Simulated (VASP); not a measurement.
# GaN (P6_3mc) in VASP: settings compared

GaN is run at these levels: revPBE, RPBE; tasks: single point.

Everything below comes from runs of VASP 6.6.1. Logs are shortened: lines on timing, memory, paths and dates and some standing lists are left out, and cuts for length are marked.

**The experiment to reproduce.**

From “Studying electronic properties in GaN without electrical contacts using γ-γ vs e−-γ Perturbed Angular Correlations”, 2019, pmc:6823545, for a bulk crystal of GaN: band gap 3.503 ± 0.005 eV (direct).

How close the calculation comes is told below.

## 1. The cell of the first run

Symmetry: P6_3mc, No. 186, hexagonal system. Conventional cell: a = 3.236 Å, b = 3.236 Å, c = 5.270 Å, α = 90.00°, β = 90.00°, γ = 120.00°. Ga (site symmetry 3m) has 4 N at 1.98 to 1.99 Å within 2.6 Å. N (site symmetry 3m) has 4 Ga at 1.98 to 1.99 Å within 2.6 Å.

## 2. Single point, revPBE

Contents of INCAR:

```
SYSTEM = GaN
ALGO = Normal ; EDIFF = 1E-6
ENCUT = 520 ; GGA = RE
ISIF = 2 ; ISMEAR = -1
LASPH = .TRUE. ; LCHARG = .FALSE.
LREAL = .FALSE. ; LWAVE = .FALSE.
NBANDS = 26 ; NELM = 80
PREC = Accurate ; SIGMA = 0.05
```

Contents of KPOINTS:

```
k-points
0
G
  7 7 4
  0 0 0
```

Contents of POSCAR:

```
GaN
1.0
    3.2358921891      0.0000000000      0.0000000000
   -1.6179460945      2.8023648397      0.0000000000
    0.0000000000      0.0000000000      5.2698925970
Ga N
2 2
Direct
    0.6666666667      0.3333333333      0.4989972145
    0.3333333333      0.6666666667     -0.0010027855
    0.6666666667      0.3333333333      0.8760027855
    0.3333333333      0.6666666667      0.3760027855
```

Potentials or basis: VASP PAW PBE potentials, release 64 (Ga_d, N).

Launch:

```console
> cat potpaw_PBE.64/Ga_d/POTCAR potpaw_PBE.64/N/POTCAR > POTCAR
> mpirun -np 1 vasp_std > vasp.out
```

OUTCAR:

```text
SYSTEM = GaN
   EDIFF = 1E-6
   ENCUT = 520
   GGA = RE
   ISIF = 2
   ISMEAR = -1
   LASPH = .TRUE.
   LREAL = .FALSE.
   NELM = 80
   PREC = Accurate

 ion  position               nearest neighbor table
   1  0.667  0.333  0.499-   4 1.98   4 1.98   4 1.98   3 1.99
   2  0.333  0.667  0.999-   3 1.98   3 1.98   3 1.98   4 1.99
   3  0.667  0.333  0.876-   2 1.98   2 1.98   2 1.98   1 1.99
   4  0.333  0.667  0.376-   1 1.98   1 1.98   1 1.98   2 1.99

  LATTYP: Found a hexagonal cell.
 ALAT       =     3.2358921891
 C/A-ratio  =     1.6285748378

  Lattice vectors:

 A1 = (   3.2358921891,   0.0000000000,   0.0000000000)
 A2 = (  -1.6179460945,   2.8023648397,   0.0000000000)
 A3 = (   0.0000000000,   0.0000000000,   5.2698925970)

Analysis of symmetry for initial positions (statically):
=====================================================================
 Subroutine PRICEL returns:
 Original cell was already a primitive cell.

 Routine SETGRP: Setting up the symmetry group for a
 hexagonal supercell.

 Subroutine GETGRP returns: Found 12 space group operations
 (whereof  6 operations were pure point group operations)
 out of a pool of 24 trial point group operations.

The static configuration has the point symmetry C_3v.
 The point group associated with its full space group is C_6v.

Analysis of symmetry for dynamics (positions and initial velocities):
=====================================================================
 Subroutine PRICEL returns:
 Original cell was already a primitive cell.

 Routine SETGRP: Setting up the symmetry group for a
 hexagonal supercell.

 Subroutine GETGRP returns: Found 12 space group operations
 (whereof  6 operations were pure point group operations)
 out of a pool of 24 trial point group operations.

The dynamic configuration has the point symmetry C_3v.
 The point group associated with its full space group is C_6v.

 Subroutine INISYM returns: Found 12 space group operations
 (whereof  6 operations are pure point group operations),
 and found     1 'primitive' translations

----------------------------------------------------------------------------------------

                                     Primitive cell

  volume of cell :      47.7882

  direct lattice vectors                    reciprocal lattice vectors
     3.235892189  0.000000000  0.000000000     0.309033782  0.178420737  0.000000000
    -1.617946094  2.802364840  0.000000000     0.000000000  0.356841474  0.000000000
     0.000000000  0.000000000  5.269892597     0.000000000  0.000000000  0.189757188

  length of vectors
     3.235892189  3.235892189  5.269892597     0.356841474  0.356841474  0.189757188

  position of ions in fractional coordinates (direct lattice)
     0.666666667  0.333333333  0.498997215
     0.333333333  0.666666667  0.998997215
     0.666666667  0.333333333  0.876002785
     0.333333333  0.666666667  0.376002785

  ion indices of the primitive-cell ions
   primitive index   ion index
                 1           1
                 2           2
                 3           3
                 4           4

----------------------------------------------------------------------------------------

 KPOINTS: k-points

Automatic generation of k-mesh.
 Grid dimensions read from file:
 generate k-points for:    7    7    4

 Generating k-lattice:

  Cartesian coordinates                     Fractional coordinates (reciprocal lattice)
     0.044147683  0.025488677  0.000000000     0.142857143  0.000000000  0.000000000
     0.000000000  0.050977353  0.000000000     0.000000000  0.142857143  0.000000000
     0.000000000  0.000000000  0.047439297     0.000000000  0.000000000  0.250000000

  Length of vectors
     0.050977353  0.050977353  0.047439297

  Shift w.r.t. Gamma in fractional coordinates (k-lattice)
     0.000000000  0.000000000  0.000000000

 Subroutine IBZKPT returns following result:
 ===========================================

 Found     24 irreducible k-points:

 Following reciprocal coordinates:
            Coordinates               Weight
  0.000000  0.000000  0.000000      1.000000
  0.142857  0.000000  0.000000      6.000000
  0.285714  0.000000  0.000000      6.000000
  0.428571  0.000000  0.000000      6.000000
  0.142857  0.142857  0.000000      6.000000
  0.285714  0.142857  0.000000     12.000000
[... 16 lines left out ...]
  0.428571  0.142857  0.500000      6.000000
  0.285714  0.285714  0.500000      6.000000
   k-points           NKPTS =     24   k-points in BZ     NKDIM =     24   number of bands    NBANDS=     26
   number of dos      NEDOS =    301   number of ions     NIONS =      4
   total plane-waves  NPLWV =  23040
   dimension x,y,z NGX =    24 NGY =   24 NGZ =   40
   dimension x,y,z NGXF=    48 NGYF=   48 NGZF=   80
   ions per type =               2   2
   NGX,Y,Z   is equivalent  to a cutoff of  12.33, 12.33, 12.62 a.u.
   NGXF,Y,Z  is equivalent  to a cutoff of  24.66, 24.66, 25.24 a.u.
 SYSTEM =  GaN
   PREC   = accura    normal or accurate (medium, high low for compatibility)
   ISTART =      0    job   : 0-new  1-cont  2-samecut
   ICHARG =      2    charge: 1-file 2-atom 10-const
   ISPIN  =      1    spin polarized calculation?
   LNONCOLLINEAR =      F non collinear calculations
   LSORBIT =      F    spin-orbit coupling
   LASPH  =      T    aspherical Exc in radial PAW
   ENCUT  =  520.0 eV  38.22 Ry    6.18 a.u.   6.02  6.02  9.80*2*pi/ulx,y,z
   NELM   =     80;   NELMIN=  2; NELMDL= -5     # of ELM steps
   EDIFF  = 0.1E-05   stopping-criterion for ELM
   LREAL  =      F    real-space projection
   EDIFFG = 0.1E-04   stopping-criterion for IOM
   NSW    =      0    number of steps for IOM
   IBRION =     -1    ionic relax: 0-MD 1-quasi-New 2-CG
   NFREE  =      0    steps in history (QN), initial steepest desc. (CG)
   ISIF   =      2    stress and relaxation
   ISYM   =      2    0-nonsym 1-usesym 2-fastsym
   POTIM  = 0.5000    time-step for ionic-motion
   TEBEG  =    0.0;   TEEND  =   0.0 temperature during run
   PSTRESS=    0.0 pullay stress
   NELECT =      36.0000    total number of electrons
   NUPDOWN=      -1.0000    fix difference up-down
   EMIN   =  10.00;   EMAX   =-10.00  energy-range for DOS
   EFERMI =   0.00;   METHOD = LEGACY
   ISMEAR =    -1;   SIGMA  =   0.05  broadening in eV -4-tet -1-fermi 0-gaus
   EFERMI_NEDOS =   21; number of points for ismear=-14 and -15
   IALGO  =     38    algorithm
   IMIX   =      4    mixing-type and parameters
     AMIX     =   0.40;   BMIX     =  1.00
     AMIX_MAG =   1.60;   BMIX_MAG =  1.00
  volume/ion in A,a.u.               =      11.95        80.62
  Fermi-wavevector in a.u.,A,eV,Ry     =   1.489597  2.814930 30.189963  2.218900
  Thomas-Fermi vector in A             =   2.602485
   LORBIT       =      0    0 simple, 1 ext, 2 COOP (PROOUT), +10 PAW based schemes
   GGA     = RE    functional components
   LHFCALC =     F    Hartree Fock is set to
   AEXX    =    0.0000 exact exchange contribution
   IVDW    =     0    specifies the selected vdW correction
   LEPSILON=     F    determine dielectric tensor
   LRPA    =     F    only Hartree local field effects (RPA)
 non-spin polarized calculation
  energy-cutoff  :      520.00
  volume of cell :       47.79
 maximum number of plane-waves:      1310
   NGX = 13   NGY = 13   NGZ = 19

 number of electron      35.9999967 magnetization

 Free energy of the ion-electron system (eV)
  ---------------------------------------------------
  ext. energy  EPLUGINS =         0.00000000
  ---------------------------------------------------
  free energy    TOTEN  =       -22.94369938 eV

  energy without entropy =      -22.94369938  energy(sigma->0) =      -22.94369938

 E-fermi :   5.8002     XC(G=0): -11.2832

 val. band max:        4.9434031354   @ k =   0.0000   0.0000   0.0000
 cond. band min:       6.5984396927   @ k =   0.0000   0.0000   0.0000
 fundamental gap:      1.6550365573
 Fermi energy:         5.8002473181

 k-point     1 :       0.0000    0.0000    0.0000
  band No.  band energies     occupation
      1     -10.6912      2.00000
      2      -9.9241      2.00000
      3      -8.4742      2.00000
      4      -8.4610      2.00000
      5      -8.4610      2.00000
      6      -8.4080      2.00000
[... 18 lines left out ...]
     25      16.3607      0.00000
     26      16.3607      0.00000

 k-point     2 :       0.1429    0.0000    0.0000
  band No.  band energies     occupation
      1     -10.5198      2.00000
      2      -9.8852      2.00000
      3      -8.4544      2.00000
      4      -8.4375      2.00000
      5      -8.3968      2.00000
      6      -8.3765      2.00000
[... 18 lines left out ...]
     25      15.9646      0.00000
     26      16.7487      0.00000

 k-point     3 :       0.2857    0.0000    0.0000
  band No.  band energies     occupation
      1     -10.1682      2.00000
      2      -9.8219      2.00000
      3      -8.4187      2.00000
      4      -8.4035      2.00000
      5      -8.3354      2.00000
      6      -8.3002      2.00000
[... 18 lines left out ...]
     25      16.1935      0.00000
     26      17.5741      0.00000

 k-point     4 :       0.4286    0.0000    0.0000
  band No.  band energies     occupation
      1      -9.9544      2.00000
      2      -9.7928      2.00000
      3      -8.4131      2.00000
      4      -8.3965      2.00000
      5      -8.3132      2.00000
      6      -8.2714      2.00000
[... 18 lines left out ...]
     25      17.0228      0.00000
     26      17.8446      0.00000
[... 496 lines left out ...]
      1      -9.8396      2.00000
      2      -9.8396      2.00000
      3      -8.3869      2.00000
      4      -8.3869      2.00000
      5      -8.3350      2.00000
      6      -8.3350      2.00000
[... 18 lines left out ...]
     25      16.8109      0.00000
     26      16.8109      0.00000

 k-point    23 :       0.4286    0.1429    0.5000
  band No.  band energies     occupation
      1      -9.8016      2.00000
      2      -9.8016      2.00000
      3      -8.3931      2.00000
      4      -8.3931      2.00000
      5      -8.3242      2.00000
      6      -8.3242      2.00000
[... 18 lines left out ...]
     25      17.1885      0.00000
     26      17.1885      0.00000

 k-point    24 :       0.2857    0.2857    0.5000
  band No.  band energies     occupation
      1      -9.7891      2.00000
      2      -9.7891      2.00000
      3      -8.3628      2.00000
      4      -8.3628      2.00000
      5      -8.3367      2.00000
      6      -8.3367      2.00000
[... 18 lines left out ...]
     25      17.7497      0.00000
     26      17.7497      0.00000

------------------------ aborting loop because EDIFF is reached ----------------------------------------

  FORCE on cell =-STRESS in cart. coord.  units (eV):
  Direction    XX          YY          ZZ          XY          YZ          ZX
  --------------------------------------------------------------------------------------
  -------------------------------------------------------------------------------------
  Total        0.0473240      0.0473240      0.0373387      0.0000000     -0.0000000      0.0000000
  in kB        1.5866157      1.5866157      1.2518415      0.0000000     -0.0000000      0.0000000
  external PRESSURE =       1.4750243 kB  Pullay stress =       0.0000000 kB

 VOLUME and BASIS-vectors are now :
 -----------------------------------------------------------------------------
  energy-cutoff  :      520.00
  volume of cell :       47.79
      direct lattice vectors                 reciprocal lattice vectors
     3.235892189  0.000000000  0.000000000     0.309033782  0.178420737  0.000000000
    -1.617946094  2.802364840  0.000000000     0.000000000  0.356841474  0.000000000
     0.000000000  0.000000000  5.269892597     0.000000000  0.000000000  0.189757188

 POSITION                                       TOTAL-FORCE (eV/Angst)
 -----------------------------------------------------------------------------------
      1.61795      0.93412      2.62966         0.000000      0.000000      0.007607
     -0.00000      1.86824      5.26461        -0.000000      0.000000      0.007607
      1.61795      0.93412      4.61644         0.000000     -0.000000     -0.007607
     -0.00000      1.86824      1.98149         0.000000      0.000000     -0.007607
 -----------------------------------------------------------------------------------
    total drift:                               -0.000001     -0.000001     -0.000801

  FREE ENERGIE OF THE ION-ELECTRON SYSTEM (eV)
  ---------------------------------------------------
  free  energy   TOTEN  =       -22.9436993827 eV

  energy  without entropy=      -22.9436993806  energy(sigma->0) =      -22.94369938
```

Wall time 27 s (1 thread of Intel Xeon 6975P-C (Granite Rapids), shared host); peak memory 0.16 GiB.

What came out:

```
Free energy            : -22.9437 eV
Pressure               : 0.1 GPa
Largest force          : 0.008 eV/Å
Band gap on the k mesh : 1.66 eV, direct
```

Forces in eV/Å, atoms in the order of the input:
```
Ga   0.000  0.000  0.008
Ga   0.000  0.000  0.008
N    0.000  0.000 -0.008
N    0.000  0.000 -0.008
```

Caveat: the PAW data sets were made with another functional, which shifts forces and pressure a little.

## 3. Single point, RPBE

This run uses another cell than the first one, of 12.02 Å³/atom, 1.006 times its volume.

Contents of INCAR:

```
SYSTEM = GaN
PREC     = Accurate       ! precision mode
ENCUT    = 520            ! plane-wave cutoff, eV
EDIFF    = 1E-6           ! SCF threshold, eV
ISMEAR   = -1             ! smearing method
SIGMA    = 0.05           ! smearing width, eV
LREAL    = .False.        ! projectors in reciprocal space
LASPH    = .True.         ! aspherical terms in the spheres
NELM     = 100            ! most SCF steps
ALGO     = Normal         ! electronic algorithm
ISIF     = 2              ! what is computed and relaxed
LWAVE    = .False.        ! write WAVECAR
LCHARG   = .False.        ! write CHGCAR
GGA      = RP             ! functional
NBANDS   = 26             ! bands
```

Contents of KPOINTS:

```
regular mesh
0
Gamma
  7 7 4
  0 0 0
```

Contents of POSCAR:

```
GaN
1.0
    3.2430352462      0.0000000000      0.0000000000
   -1.6215176231      2.8085509086      0.0000000000
    0.0000000000      0.0000000000      5.2799036767
Ga N
2 2
Direct
    0.6666666667      0.3333333333      0.4989043943
    0.3333333333      0.6666666667     -0.0010956057
    0.6666666667      0.3333333333      0.8760956057
    0.3333333333      0.6666666667      0.3760956057
```

Potentials or basis: VASP PAW PBE potentials, release 64 (Ga_d, N).

Launch:

```console
> cat potpaw_PBE.64/Ga_d/POTCAR potpaw_PBE.64/N/POTCAR > POTCAR
> mpirun -np 1 vasp_std > vasp.out
```

Wall time 30 s (1 thread of Intel Xeon 6975P-C (Granite Rapids), shared host); peak memory 0.17 GiB.

The run converged. Its results:

| Item | Value |
| --- | --- |
| Free energy | -22.6916 eV |
| Pressure | 0.1 GPa |
| Largest force | 0.013 eV/Å |
| Band gap on the k mesh | 1.63 eV, direct |

Forces in eV/Å, atoms in the order of the input:
```
Ga   0.000  0.000  0.013
Ga   0.000  0.000  0.013
N    0.000  0.000 -0.013
N    0.000  0.000 -0.013
```

Levels at points of the mesh, in eV from the valence-band top:
| k point | band 15 | band 16 | band 17 | band 18 | band 19 | band 20 | band 21 | band 22 |
| --- | --- | --- | --- | --- | --- | --- | --- | --- |
| (0.00, 0.00, 0.00) | -0.97 | -0.02 | 0.00 | 0.00 | 1.63 | 3.99 | 9.01 | 9.67 |
| (0.00, 0.00, 0.50) | -0.50 | -0.50 | -0.50 | -0.50 | 3.99 | 3.99 | 8.29 | 8.29 |

Caveat: the PAW data sets were made with another functional, which shifts forces and pressure a little.

## 4. Against experiment

Step 2. Measured gap of GaN: 3.503 eV (direct; quoted in “Studying electronic properties in GaN without electrical contacts using γ-γ vs e−-γ Perturbed Angular Correlations”, 2019, pmc:6823545). This calculation gives 1.66 eV (-1.85 eV). So large a miss can be the level of theory's own, or it may mean another phase, state or a wrong row. Spin-orbit coupling on Ga is left out. The value is that of revPBE, without temperature or zero-point motion. Semilocal functionals fall short of measured gaps as a rule.

Step 3. A measured gap of GaN is 3.503 eV (direct; quoted in “Studying electronic properties in GaN without electrical contacts using γ-γ vs e−-γ Perturbed Angular Correlations”, 2019, pmc:6823545); the calculated 1.63 eV misses it by -1.87 eV. So large a miss can be the level of theory's own, or it may mean another phase, state or a wrong row. Spin-orbit coupling on Ga is left out. The value is that of RPBE, without temperature or zero-point motion. Semilocal functionals fall short of measured gaps as a rule.
